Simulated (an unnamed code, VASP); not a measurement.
# Al2O3 (amorphous Al2O3): VASP beside the unnamed code

One calculation is typed for both programs; each brings its own data sets. How far apart do they land? Of the first pair: The structure shown is the start of the unnamed-code relaxation below; VASP solves that cell, so the two are compared at the walk's first step.

Main program and level: unnamed code; plane waves, with VASP 6.6.1 beside it; revPBE.

## (1) The structure

The cell holds 155 atoms: 62 Al and 93 O. Cell: a = 12.519 Å, b = 12.320 Å, c = 12.425 Å, α = 91.0°, β = 90.5°, γ = 89.2°. As first built, before any earlier steps moved the atoms or strained the cell (in the runner's words): 155 atoms (62 Al, 93 O) placed at random at 3 g/cm^3, melted at 5000 K for 10 ps at fixed volume with the Morse and Coulomb pair potential with partial charges (Pedone, Malavasi, Menziani, Cormack and Segre, J. Phys. Chem. B 110, 11780 (2006)). Quenched from 5000 K to 300 K at 20 K/ps and fixed volume, held 5 ps, then minimised at fixed cell.

## (2) the unnamed code: relaxation, revPBE

The unnamed code runs on its default PAW (the set named soft_2) files.

The two programs are compared at the cell with which this relaxation starts, whose forces are those of its first step.

Input file input.yaml:

```yaml
crystal:
  lattice:
    - [12.51811, 0.08535, -0.05564]
    - [0.08535, 12.31927, -0.10773]
    - [-0.05564, -0.10773, 12.4242]
  atoms:
    - { symbol: Al, position: [0.59463, 0.04543, 0.40154] }
    - { symbol: Al, position: [0.36982, 0.99441, 0.24455] }
    - { symbol: Al, position: [0.98504, 0.89032, 0.69717] }
    - { symbol: Al, position: [0.05079, 0.66628, 0.56601] }
    - { symbol: Al, position: [0.35177, 0.23589, 0.17186] }
    - { symbol: Al, position: [0.28283, 0.59802, 0.30267] }
    - { symbol: Al, position: [0.24738, 0.89686, 0.69384] }
    - { symbol: Al, position: [0.10273, 0.60376, 0.09581] }
    - { symbol: Al, position: [0.56794, 0.29343, 0.16577] }
    - { symbol: Al, position: [0.78072, 0.87542, 0.3528] }
    - { symbol: Al, position: [0.46328, 0.6747, 0.96205] }
    - { symbol: Al, position: [0.00594, 0.93444, 0.33497] }
    - { symbol: Al, position: [0.83692, 0.12029, 0.75258] }
    - { symbol: Al, position: [0.21845, 0.85594, 0.33733] }
    - { symbol: Al, position: [0.8081, 0.48252, 0.84897] }
    - { symbol: Al, position: [0.22372, 0.64285, 0.70738] }
    - { symbol: Al, position: [0.98925, 0.6828, 0.32459] }
    - { symbol: Al, position: [0.22775, 0.10632, 0.38887] }
    - { symbol: Al, position: [0.29041, 0.44849, 0.4889] }
    - { symbol: Al, position: [0.86208, 0.52499, 0.19491] }
    - { symbol: Al, position: [0.92853, 0.05383, 0.10239] }
    - { symbol: Al, position: [0.63639, 0.1732, 0.58762] }
    - { symbol: Al, position: [0.69269, 0.97469, 0.9429] }
    - { symbol: Al, position: [0.4847, 0.58947, 0.71759] }
    - { symbol: Al, position: [0.10282, 0.11727, 0.73695] }
    - { symbol: Al, position: [0.73981, 0.36384, 0.62711] }
    - { symbol: Al, position: [0.58088, 0.82411, 0.52973] }
    - { symbol: Al, position: [0.08067, 0.53399, 0.8798] }
    - { symbol: Al, position: [0.89022, 0.71264, 0.8769] }
    - { symbol: Al, position: [0.40737, 0.48343, 0.11635] }
[... 119 atom lines left out ...]
    - { symbol: O, position: [0.2615, 0.88408, 0.20153] }
    - { symbol: O, position: [0.19535, 0.12429, 0.84961] }
    - { symbol: O, position: [0.28012, 0.34431, 0.91166] }
    - { symbol: O, position: [0.14797, 0.24201, 0.41221] }
    - { symbol: O, position: [0.98369, 0.82378, 0.8331] }
    - { symbol: O, position: [0.28711, 0.85484, 0.55965] }
kpoints:
  mp_grid: { grid: [1, 1, 1] }
hamiltonian:
  xc: revpbe
scf:
  occupations: { method: gaussian, width: 0.05 }
output:
  forces: true
  eigenvalues: true
  stress: true
relax:
  f_tol: 0.05
  max_steps: 70
```

The run is started by

```console
> dft run input.yaml --threads 4 --pin off --max-ram 8192MiB --backend cpu --events-out ev --progress --plain --runs-dir out
```

Numbers of over 12 decimals in the logs are rounded to 6 here.

The program printed:

```text
Warning: output.stress: scf.convergence.dr2_threshold = 1e-7 eV (the SCF's general default) is looser than the 1.08e-8 eV advised for a printed stress (1e-10 eV for each atom of the cell: 155, of which 108 are counted). What an SCF threshold leaves in a stress goes as its square root, and in the free energy as the threshold itself, and one threshold admits the most on a small cell: [figures from the program's tests c [...]
Engine: dft, x86_64-unknown-linux-gnu
Pseudopotentials: kind: paw
Pseudopotential: Al, paw, valence charge 3, recommended cutoff 420 eV (normal), Al.paw
Pseudopotential: O, paw, valence charge 6, recommended cutoff 420 eV (normal), O.paw
Functional definition: revPBE
  parameter kappa = 1.245
  parameter beta = 0.066725
  exchange = pbe_x(kappa = kappa, mu = beta*pi^2/3)
  correlation = pbe_c(beta = beta)
Crystal: 155 atoms, lattice volume = 1915.712 Å³
Basis set: ecut = 420 eV, 37473 PW (Γ), exchange–correlation on 180×180×180 points (8 copies of the dense FFT grid, shifted against one another)
Bands: 527, of which v1, the nominal top of the filled ones, is band 372 counted from 1 (371 counted from 0)
Symmetry: 1 space group operations
Space group: P1 (ITA 1), of the structure as read, at distance tolerance 1.2e-4 Å
k-points: 1
Non-local potential: Al, projectors of the file, l = 0: 2, l = 1: 2, l = 2: 1
Non-local potential: O, projectors of the file, l = 0: 2, l = 1: 2, l = 2: 1
PAW form: soft (Blöchl's): semilocal exchange-correlation on the pseudo side does not see the compensation charge
PAW frozen core: Al, regenerated for the run's functional, and the local potential with it (the file was generated under x = pbe(κ = 0.804, μ = 0.219515), c = pbe(β = 0.066725))
PAW frozen core: O, regenerated for the run's functional, and the local potential with it (the file was generated under x = pbe(κ = 0.804, μ = 0.219515), c = pbe(β = 0.066725))
PAW one-centre angular grid: Al, 110 points (default); XC on 64 Gauss nodes
PAW one-centre angular grid: O, 110 points (default); XC on 64 Gauss nodes
Initial density: superposition of atomic densities (neutral atoms: chi_scale 0, normalization atom), corrected by the library's trained network
Initial wavefunctions: pseudopotential atomic-orbital guess
Functional: x = revpbe(κ = 1.245, μ = 0.219515), c = pbe(β = 0.066725)
SCF iter   1: F=—  HF=-86552.556222 eV  |F-HF|=—  |Δ(HF+E_count)|=         —  Δρ=4.00e-3  dr2=4.27e-1  ethr=1.77e-3  ⟨swp⟩=6.0  Hψ=2361  notcnv=0  defer=60
preconditioner: auto → Resta (q_TF=auto, 2.330 Å⁻¹)  ε∞=3.4  [insulator: Δε(μ)=3.011 eV  Ē_g=14.939 eV  σ=0.050 eV  W_gap=1.00  n_scr=424 (ndim 8)  ℏωp=23.1 eV  f_vac=0.051  D(μ)=0.00/eV (n_scr^D=0)  ε∞_Penn≈3.4]
SCF iter   2: F=—  HF=-86552.493708 eV  |F-HF|=—  |Δ(HF+E_count)|=   6.25e-2  Δρ=2.10e-3  dr2=6.49e-2  ethr=5.74e-5  ⟨swp⟩=2.0  Hψ=804  notcnv=0  defer=148
SCF iter   3: F=—  HF=-86552.497777 eV  |F-HF|=—  |Δ(HF+E_count)|=   4.07e-3  Δρ=8.57e-4  dr2=2.14e-2  ethr=8.72e-6  ⟨swp⟩=2.0  Hψ=661  notcnv=0  defer=148
SCF iter   4: F=—  HF=-86552.506250 eV  |F-HF|=—  |Δ(HF+E_count)|=   8.47e-3  Δρ=2.76e-4  dr2=1.51e-3  ethr=2.87e-6  ⟨swp⟩=2.0  Hψ=660  notcnv=0  defer=148
SCF iter   5: F=—  HF=-86552.507096 eV  |F-HF|=—  |Δ(HF+E_count)|=   8.46e-4  Δρ=1.84e-4  dr2=5.74e-4  ethr=2.03e-7  ⟨swp⟩=2.0  Hψ=813  notcnv=0  defer=148
SCF iter   6: F=—  HF=-86552.507348 eV  |F-HF|=—  |Δ(HF+E_count)|=   2.52e-4  Δρ=3.37e-5  dr2=2.79e-5  ethr=7.72e-8  ⟨swp⟩=2.0  Hψ=665  notcnv=0  defer=148
SCF iter   7: F=-86552.507400 eV  HF=-86552.507405 eV  |F-HF|=5.04e-6  |Δ(HF+E_count)|=   5.76e-5  Δρ=2.87e-5  dr2=1.27e-5  ethr=3.75e-9  ⟨swp⟩=13.0  Hψ=2794  notcnv=0
SCF 1 converged in 7 iterations: F = -86552.507400 eV  dr2 = 1.27e-5
  greatest PAW one-centre occupation: 0.862 electrons in one spin orbital (limit 2), on the O atom at site 121 (counted from 0), in its partial waves of l = 0
[...]
- { symbol: Al, position: [0.642509, 0.519884, 0.051137] }
    - { symbol: Al, position: [0.049320, 0.244072, 0.520489] }
    - { symbol: Al, position: [0.122119, 0.360262, 0.322536] }
    - { symbol: Al, position: [0.172927, 0.076055, 0.987345] }
    - { symbol: Al, position: [0.629610, 0.791018, 0.805796] }
    - { symbol: Al, position: [0.494206, 0.302383, 0.413910] }
    - { symbol: Al, position: [0.788553, 0.286179, 0.158943] }
    - { symbol: Al, position: [0.710145, 0.253202, 0.911476] }
    - { symbol: Al, position: [0.303845, 0.876266, 0.061760] }
    - { symbol: Al, position: [0.922084, 0.458712, 0.452985] }
    - { symbol: Al, position: [0.289121, 0.244974, 0.596817] }
    - { symbol: Al, position: [0.980594, 0.297641, 0.864670] }
    - { symbol: Al, position: [0.858879, 0.048428, 0.527630] }
    - { symbol: Al, position: [0.847737, 0.866231, 0.102959] }
    - { symbol: O, position: [0.547198, 0.434515, 0.112787] }
    - { symbol: O, position: [0.951766, 0.148776, 0.511784] }
    - { symbol: O, position: [0.193396, 0.918774, 0.970514] }
    - { symbol: O, position: [0.366296, 0.247337, 0.725967] }
    - { symbol: O, position: [0.222218, 0.462256, 0.360756] }
    - { symbol: O, position: [0.466220, 0.295812, 0.271711] }
    - { symbol: O, position: [0.592047, 0.946929, 0.824016] }
    - { symbol: O, position: [0.369277, 0.978593, 0.707536] }
    - { symbol: O, position: [0.117980, 0.323620, 0.182227] }
    - { symbol: O, position: [0.898218, 0.190864, 0.150960] }
    - { symbol: O, position: [0.070349, 0.580110, 0.683664] }
    - { symbol: O, position: [0.476701, 0.204758, 0.095304] }
    - { symbol: O, position: [0.315912, 0.374778, 0.129345] }
    - { symbol: O, position: [0.885581, 1.000349, 0.673036] }
    - { symbol: O, position: [0.394858, 0.542293, 0.983346] }
    - { symbol: O, position: [0.379543, 0.997465, 0.090465] }
    - { symbol: O, position: [0.279544, 0.725001, 0.376101] }
    - { symbol: O, position: [0.439690, 0.460693, 0.771695] }
    - { symbol: O, position: [0.318072, 0.957570, 0.380700] }
    - { symbol: O, position: [0.143879, 0.208013, 0.633702] }
    - { symbol: O, position: [0.929871, 0.568149, 0.876115] }
    - { symbol: O, position: [0.769834, 0.479335, 0.707789] }
    - { symbol: O, position: [0.095789, 0.684944, 0.971910] }
    - { symbol: O, position: [0.721985, 0.830749, 0.157203] }
[...]
- { symbol: O, position: [0.599141, 0.00590336, 0.057190] }
    - { symbol: O, position: [0.302625, 0.134115, 0.264583] }
    - { symbol: O, position: [0.265903, 0.882512, 0.199742] }
    - { symbol: O, position: [0.197102, 0.128727, 0.849790] }
    - { symbol: O, position: [0.281974, 0.343680, 0.912345] }
    - { symbol: O, position: [0.147448, 0.240053, 0.409588] }
    - { symbol: O, position: [0.984980, 0.820711, 0.832301] }
    - { symbol: O, position: [0.293667, 0.855982, 0.564236] }
```

It took 70 s on 4 threads of AMD EPYC 9R45 (Zen 5), shared host; peak memory 3 GiB.

The column dr2 measures how far the density is from self-consistency, as an energy; F and HF (Harris–Foulkes) agree once it is small.

## (3) VASP: single point, revPBE, start cell, pair 1

The same cell, functional, mesh and smearing now go to VASP, with its own data sets.

Lines of VASP's logs that name or quote its potential files are left out.

Input file INCAR:

```
SYSTEM = Al2O3
PREC = Accurate
ENCUT = 520
EDIFF = 1E-06
NELM = 120
ISMEAR = 0
SIGMA = 0.05
LREAL = Auto
ALGO = Normal
GGA = RE
NBANDS = 480
LORBIT = 11
LWAVE = .FALSE.
LCHARG = .FALSE.
ISIF = 2
LASPH = .TRUE.
GGA_COMPAT = .FALSE.
EFERMI = MIDGAP
```

Input file POSCAR:

```
Al2O3
1.0
   12.5181100000      0.0853500000     -0.0556400000
    0.0853500000     12.3192700000     -0.1077300000
   -0.0556400000     -0.1077300000     12.4242000000
Al O
62 93
Direct
    0.5946316016      0.0454333582      0.4015373093
    0.3698189172      0.9944080318      0.2445472788
    0.9850370090      0.8903233376      0.6971734190
    0.0507924929      0.6662765706      0.5660086017
    0.3517726657      0.2358898175      0.1718569438
    0.2828302114      0.5980197958      0.3026723125
    0.2473822597      0.8968577763      0.6938380610
    0.1027311740      0.6037576474      0.0958096919
    0.5679434593      0.2934332971      0.1657661615
    0.7807178874      0.8754230398      0.3527992521
    0.4632762226      0.6746991240      0.9620468139
    0.0059420622      0.9344367681      0.3349670393
    0.8369160494      0.1202867404      0.7525816149
    0.2184526524      0.8559432267      0.3373308116
    0.8080975101      0.4825195135      0.8489676899
    0.2237231872      0.6428474272      0.7073776912
    0.9892534157      0.6828030846      0.3245923630
    0.2277470514      0.1063175810      0.3888721559
    0.2904131382      0.4484910461      0.4888986436
    0.8620819613      0.5249920780      0.1949118363
    0.9285269555      0.0538328263      0.1023939288
    0.6363909920      0.1731992218      0.5876167115
    0.6926902781      0.9746890205      0.9428972920
    0.4846990020      0.5894697355      0.7175892393
    0.1028186234      0.1172728907      0.7369532555
    0.7398112760      0.3638377789      0.6271115519
    0.5808813651      0.8241064484      0.5297323954
    0.0806731886      0.5339923093      0.8798003612
    0.8902196185      0.7126386868      0.8769018838
    0.4073708565      0.4834267937      0.1163491962
[... 119 atom lines left out ...]
    0.2614977248      0.8840777387      0.2015334129
    0.1953461301      0.1242895066      0.8496127531
    0.2801172333      0.3443065539      0.9116625511
    0.1479680222      0.2420093504      0.4122120223
    0.9836903333      0.8237819041      0.8330981918
    0.2871102984      0.8548384693      0.5596470248
```

Input file KPOINTS:

```
Automatic mesh
0
Gamma
1 1 1
0 0 0
```

The projector-augmented-wave data sets are Al and O (PBE family, release 64).

The run is started by

```console
> export OMP_NUM_THREADS=4
> mpirun -np 1 vasp_gam
```

The program printed:

```text
[banner, memory and clock lines left out]
running    1 mpi-ranks, on    1 nodes
[...]
Offloading initialized ...    1 GPUs detected
[...]
|                                                                             |
|               ----> ADVICE to this user running VASP <----                  |
|                                                                             |
|     You enforced a specific xc type in the INCAR file but a different       |
|     [... a line on the potential file left out ...]
|     I HOPE YOU KNOW WHAT YOU ARE DOING!                                     |
|                                                                             |

 LDA part: xc-table for (Slater+PW92), standard interpolation
 POSCAR, INCAR and KPOINTS ok, starting setup
[...]
entering main loop
       N       E                     dE             d eps       ncg     rms          rms(c)
DAV:   1     0.636933936941E+04    0.63693E+04   -0.42641E+05   976   0.151E+03
DAV:   2    -0.635380867518E+03   -0.70047E+04   -0.67574E+04  1200   0.353E+02
DAV:   3    -0.123818523537E+04   -0.60280E+03   -0.59827E+03  1120   0.109E+02
DAV:   4    -0.125017133088E+04   -0.11986E+02   -0.11929E+02  1144   0.169E+01
[...]
DAV:  17    -0.109136589966E+04    0.60780E-07   -0.62777E-05  1168   0.152E-02    0.151E-02
DAV:  18    -0.109136589810E+04    0.15614E-05   -0.10904E-05  1136   0.644E-03    0.788E-03
DAV:  19    -0.109136589852E+04   -0.41735E-06   -0.46570E-06  1040   0.401E-03
   1 F= -.10913659E+04 E0= -.10913659E+04  d E =0.000000E+00
```

OUTCAR, selected parts (step 3):

```text
  FREE ENERGIE OF THE ION-ELECTRON SYSTEM (eV)
  ---------------------------------------------------
  free  energy   TOTEN  =     -1091.3658985177 eV

  energy  without entropy=    -1091.3658985177  energy(sigma->0) =    -1091.36589852

[... 1 further part left out ...]
```

The run ends at a pressure of -8.91 GPa, with forces up to 0.56 eV/Å.

## (4) Differences

Known differences besides the potentials themselves: the cutoff is 420 eV in the unnamed code and 520 eV in VASP (PREC = Accurate, projectors in real space); the unnamed code makes its cores anew for this functional, VASP keeps those of its PBE data sets. Total energies have different zeros and are not compared.

Forces on 9 of the 155 atoms, those with the largest forces and the largest differences (eV/Å; atoms numbered as in POSCAR):

```csv
atom,"unnamed code x, y, z","VASP x, y, z"
Al16,"0.173, 0.055, -0.071","0.185, 0.070, -0.050"
Al37,"-0.076, 0.224, 0.065","-0.090, 0.201, 0.077"
O73,"0.298, -0.229, -0.377","0.303, -0.235, -0.395"
O86,"0.299, -0.006, -0.436","0.291, 0.002, -0.438"
O99,"0.427, -0.284, -0.019","0.442, -0.278, -0.026"
O100,"-0.261, -0.450, 0.147","-0.273, -0.466, 0.147"
O132,"0.250, -0.107, 0.412","0.262, -0.128, 0.423"
O133,"0.362, 0.205, 0.326","0.371, 0.212, 0.328"
O147,"0.314, -0.321, 0.254","0.323, -0.334, 0.275"
```

The forces differ by 8.3 meV/Å r.m.s., which is 5.0 % of the r.m.s. force of 0.165 eV/Å (both taken over all components).

## (5) the unnamed code: relaxation, revPBE

This run makes the geometry at which the two programs are then compared.

The structure compared here is the end of the unnamed-code relaxation.

This is the run of step 2 again, met here at its other cell.

## (6) VASP: single point, revPBE, relaxed atoms in a fixed cell, pair 2

The same cell, functional, mesh and smearing now go to VASP, with its own data sets.

Changes to INCAR since step 3:

```diff
@@ -2,3 +2,3 @@
 PREC = Accurate
-ENCUT = 520
+ENCUT = 600
 EDIFF = 1E-06
```

Input file POSCAR:

```
Al2O3
1.0
   12.5181100000      0.0853500000     -0.0556400000
    0.0853500000     12.3192700000     -0.1077300000
   -0.0556400000     -0.1077300000     12.4242000000
Al O
62 93
Direct
    0.5911100000      0.0396500000      0.4018100000
    0.3679300000      0.9950900000      0.2442700000
    0.9892000000      0.8913300000      0.6989600000
    0.0524600000      0.6683600000      0.5667500000
    0.3549000000      0.2352500000      0.1731700000
    0.2807700000      0.5962400000      0.3031200000
    0.2508000000      0.8968100000      0.6968900000
    0.1016500000      0.6042900000      0.0974600000
    0.5690300000      0.2973800000      0.1636900000
    0.7790200000      0.8759400000      0.3674400000
    0.4608000000      0.6743100000      0.9643800000
    0.0039700000      0.9370200000      0.3274400000
    0.8417700000      0.1232600000      0.7516800000
    0.2171200000      0.8519300000      0.3308700000
    0.8099800000      0.4813100000      0.8472100000
    0.2221700000      0.6445400000      0.7081400000
    0.9829500000      0.6860600000      0.3273900000
    0.2253800000      0.1047300000      0.3853700000
    0.2949900000      0.4423300000      0.4863500000
    0.8583000000      0.5303000000      0.1962100000
    0.9267900000      0.0575100000      0.0937900000
    0.6394900000      0.1682700000      0.5868400000
    0.6881400000      0.9732400000      0.9445500000
    0.4784500000      0.5901400000      0.7215500000
    0.1062000000      0.1173700000      0.7372000000
    0.7409300000      0.3612300000      0.6258700000
    0.5760800000      0.8207100000      0.5335700000
    0.0812300000      0.5328700000      0.8815600000
    0.8870200000      0.7127800000      0.8744500000
    0.4073200000      0.4829800000      0.1162300000
[... 119 atom lines left out ...]
    0.2659000000      0.8825100000      0.1997400000
    0.1971000000      0.1287300000      0.8497900000
    0.2819700000      0.3436800000      0.9123400000
    0.1474500000      0.2400500000      0.4095900000
    0.9849800000      0.8207100000      0.8323000000
    0.2936700000      0.8559800000      0.5642400000
```

KPOINTS is that of step 3.

The program printed:

```text
[banner, memory and clock lines left out]
running    1 mpi-ranks, on    1 nodes
[...]
Offloading initialized ...    1 GPUs detected
[...]
[... a notice as in an earlier step ...]

 LDA part: xc-table for (Slater+PW92), standard interpolation
 POSCAR, INCAR and KPOINTS ok, starting setup
[...]
entering main loop
       N       E                     dE             d eps       ncg     rms          rms(c)
DAV:   1     0.684797210664E+04    0.68480E+04   -0.46049E+05   968   0.169E+03
DAV:   2    -0.594192564561E+03   -0.74422E+04   -0.71881E+04  1192   0.371E+02
DAV:   3    -0.124163672170E+04   -0.64744E+03   -0.64249E+03  1136   0.114E+02
DAV:   4    -0.125483623121E+04   -0.13200E+02   -0.13137E+02  1136   0.178E+01
[...]
DAV:  17    -0.109261708954E+04   -0.16980E-05   -0.71957E-05  1136   0.164E-02    0.143E-02
DAV:  18    -0.109261708839E+04    0.11487E-05   -0.88623E-06  1120   0.553E-03    0.825E-03
DAV:  19    -0.109261708861E+04   -0.21167E-06   -0.47113E-06  1008   0.402E-03
   1 F= -.10926171E+04 E0= -.10926171E+04  d E =0.000000E+00
```

OUTCAR, selected parts (step 6):

```text
  FREE ENERGIE OF THE ION-ELECTRON SYSTEM (eV)
  ---------------------------------------------------
  free  energy   TOTEN  =     -1092.6170886056 eV

  energy  without entropy=    -1092.6170886056  energy(sigma->0) =    -1092.61708861

[... 1 part as in an earlier step ...]
```

The run ends at a pressure of -6.58 GPa, with forces up to 0.028 eV/Å.

## (7) Comparison

What differs besides the data sets and the points named for the pairs above, as far as they apply: the cutoff is 420 eV in the unnamed code and 600 eV in VASP (PREC = Accurate, projectors in real space). Total energies have different zeros and are not compared.

The two programs side by side:

```csv
quantity,unnamed code,VASP,difference
pressure (GPa),-5.96,-6.58,+0.63
gap on the k mesh (eV),3.090,3.078,+0.013
```

The largest component of a force difference here is 23 meV/Å. A gap on the mesh is an upper bound, since the band edges may lie between its points.

## (8) Outcome

| Quantity | Value |
| --- | --- |
| r.m.s. force difference (single point, revPBE, start cell, pair 1) | 8.3 meV/Å |
| difference in gap on the k mesh (single point, revPBE, relaxed atoms in a fixed cell, pair 2) | 0.013 eV |
| r.m.s. force difference (single point, revPBE, relaxed atoms in a fixed cell, pair 2) | 8.2 meV/Å |
| difference in pressure (single point, revPBE, relaxed atoms in a fixed cell, pair 2) | 0.63 GPa |

In words: The r.m.s. force difference is 8.3 meV/Å (single point, revPBE, start cell, pair 1), within the 12 meV/Å picked in this series as the mark of a large difference. Such differences can come from data sets, numerical settings and the points named under the comparisons, not from the functional's error against experiment.

[Lines on the potential files, build, host, timing and source positions are cut from VASP's logs without a mark.]

[Logs are printed without paths, hosts, clocks, repeated set-up lines and the standing remarks that a program may print on its own settings, such as how far it seeks lower states.]

[Hosts, paths, dates, database ids (printed as entryN), source tags and the programs' standing remarks are cut or masked in the printed files.]

[VASP runs that did not converge can be left out without a line of their own.]
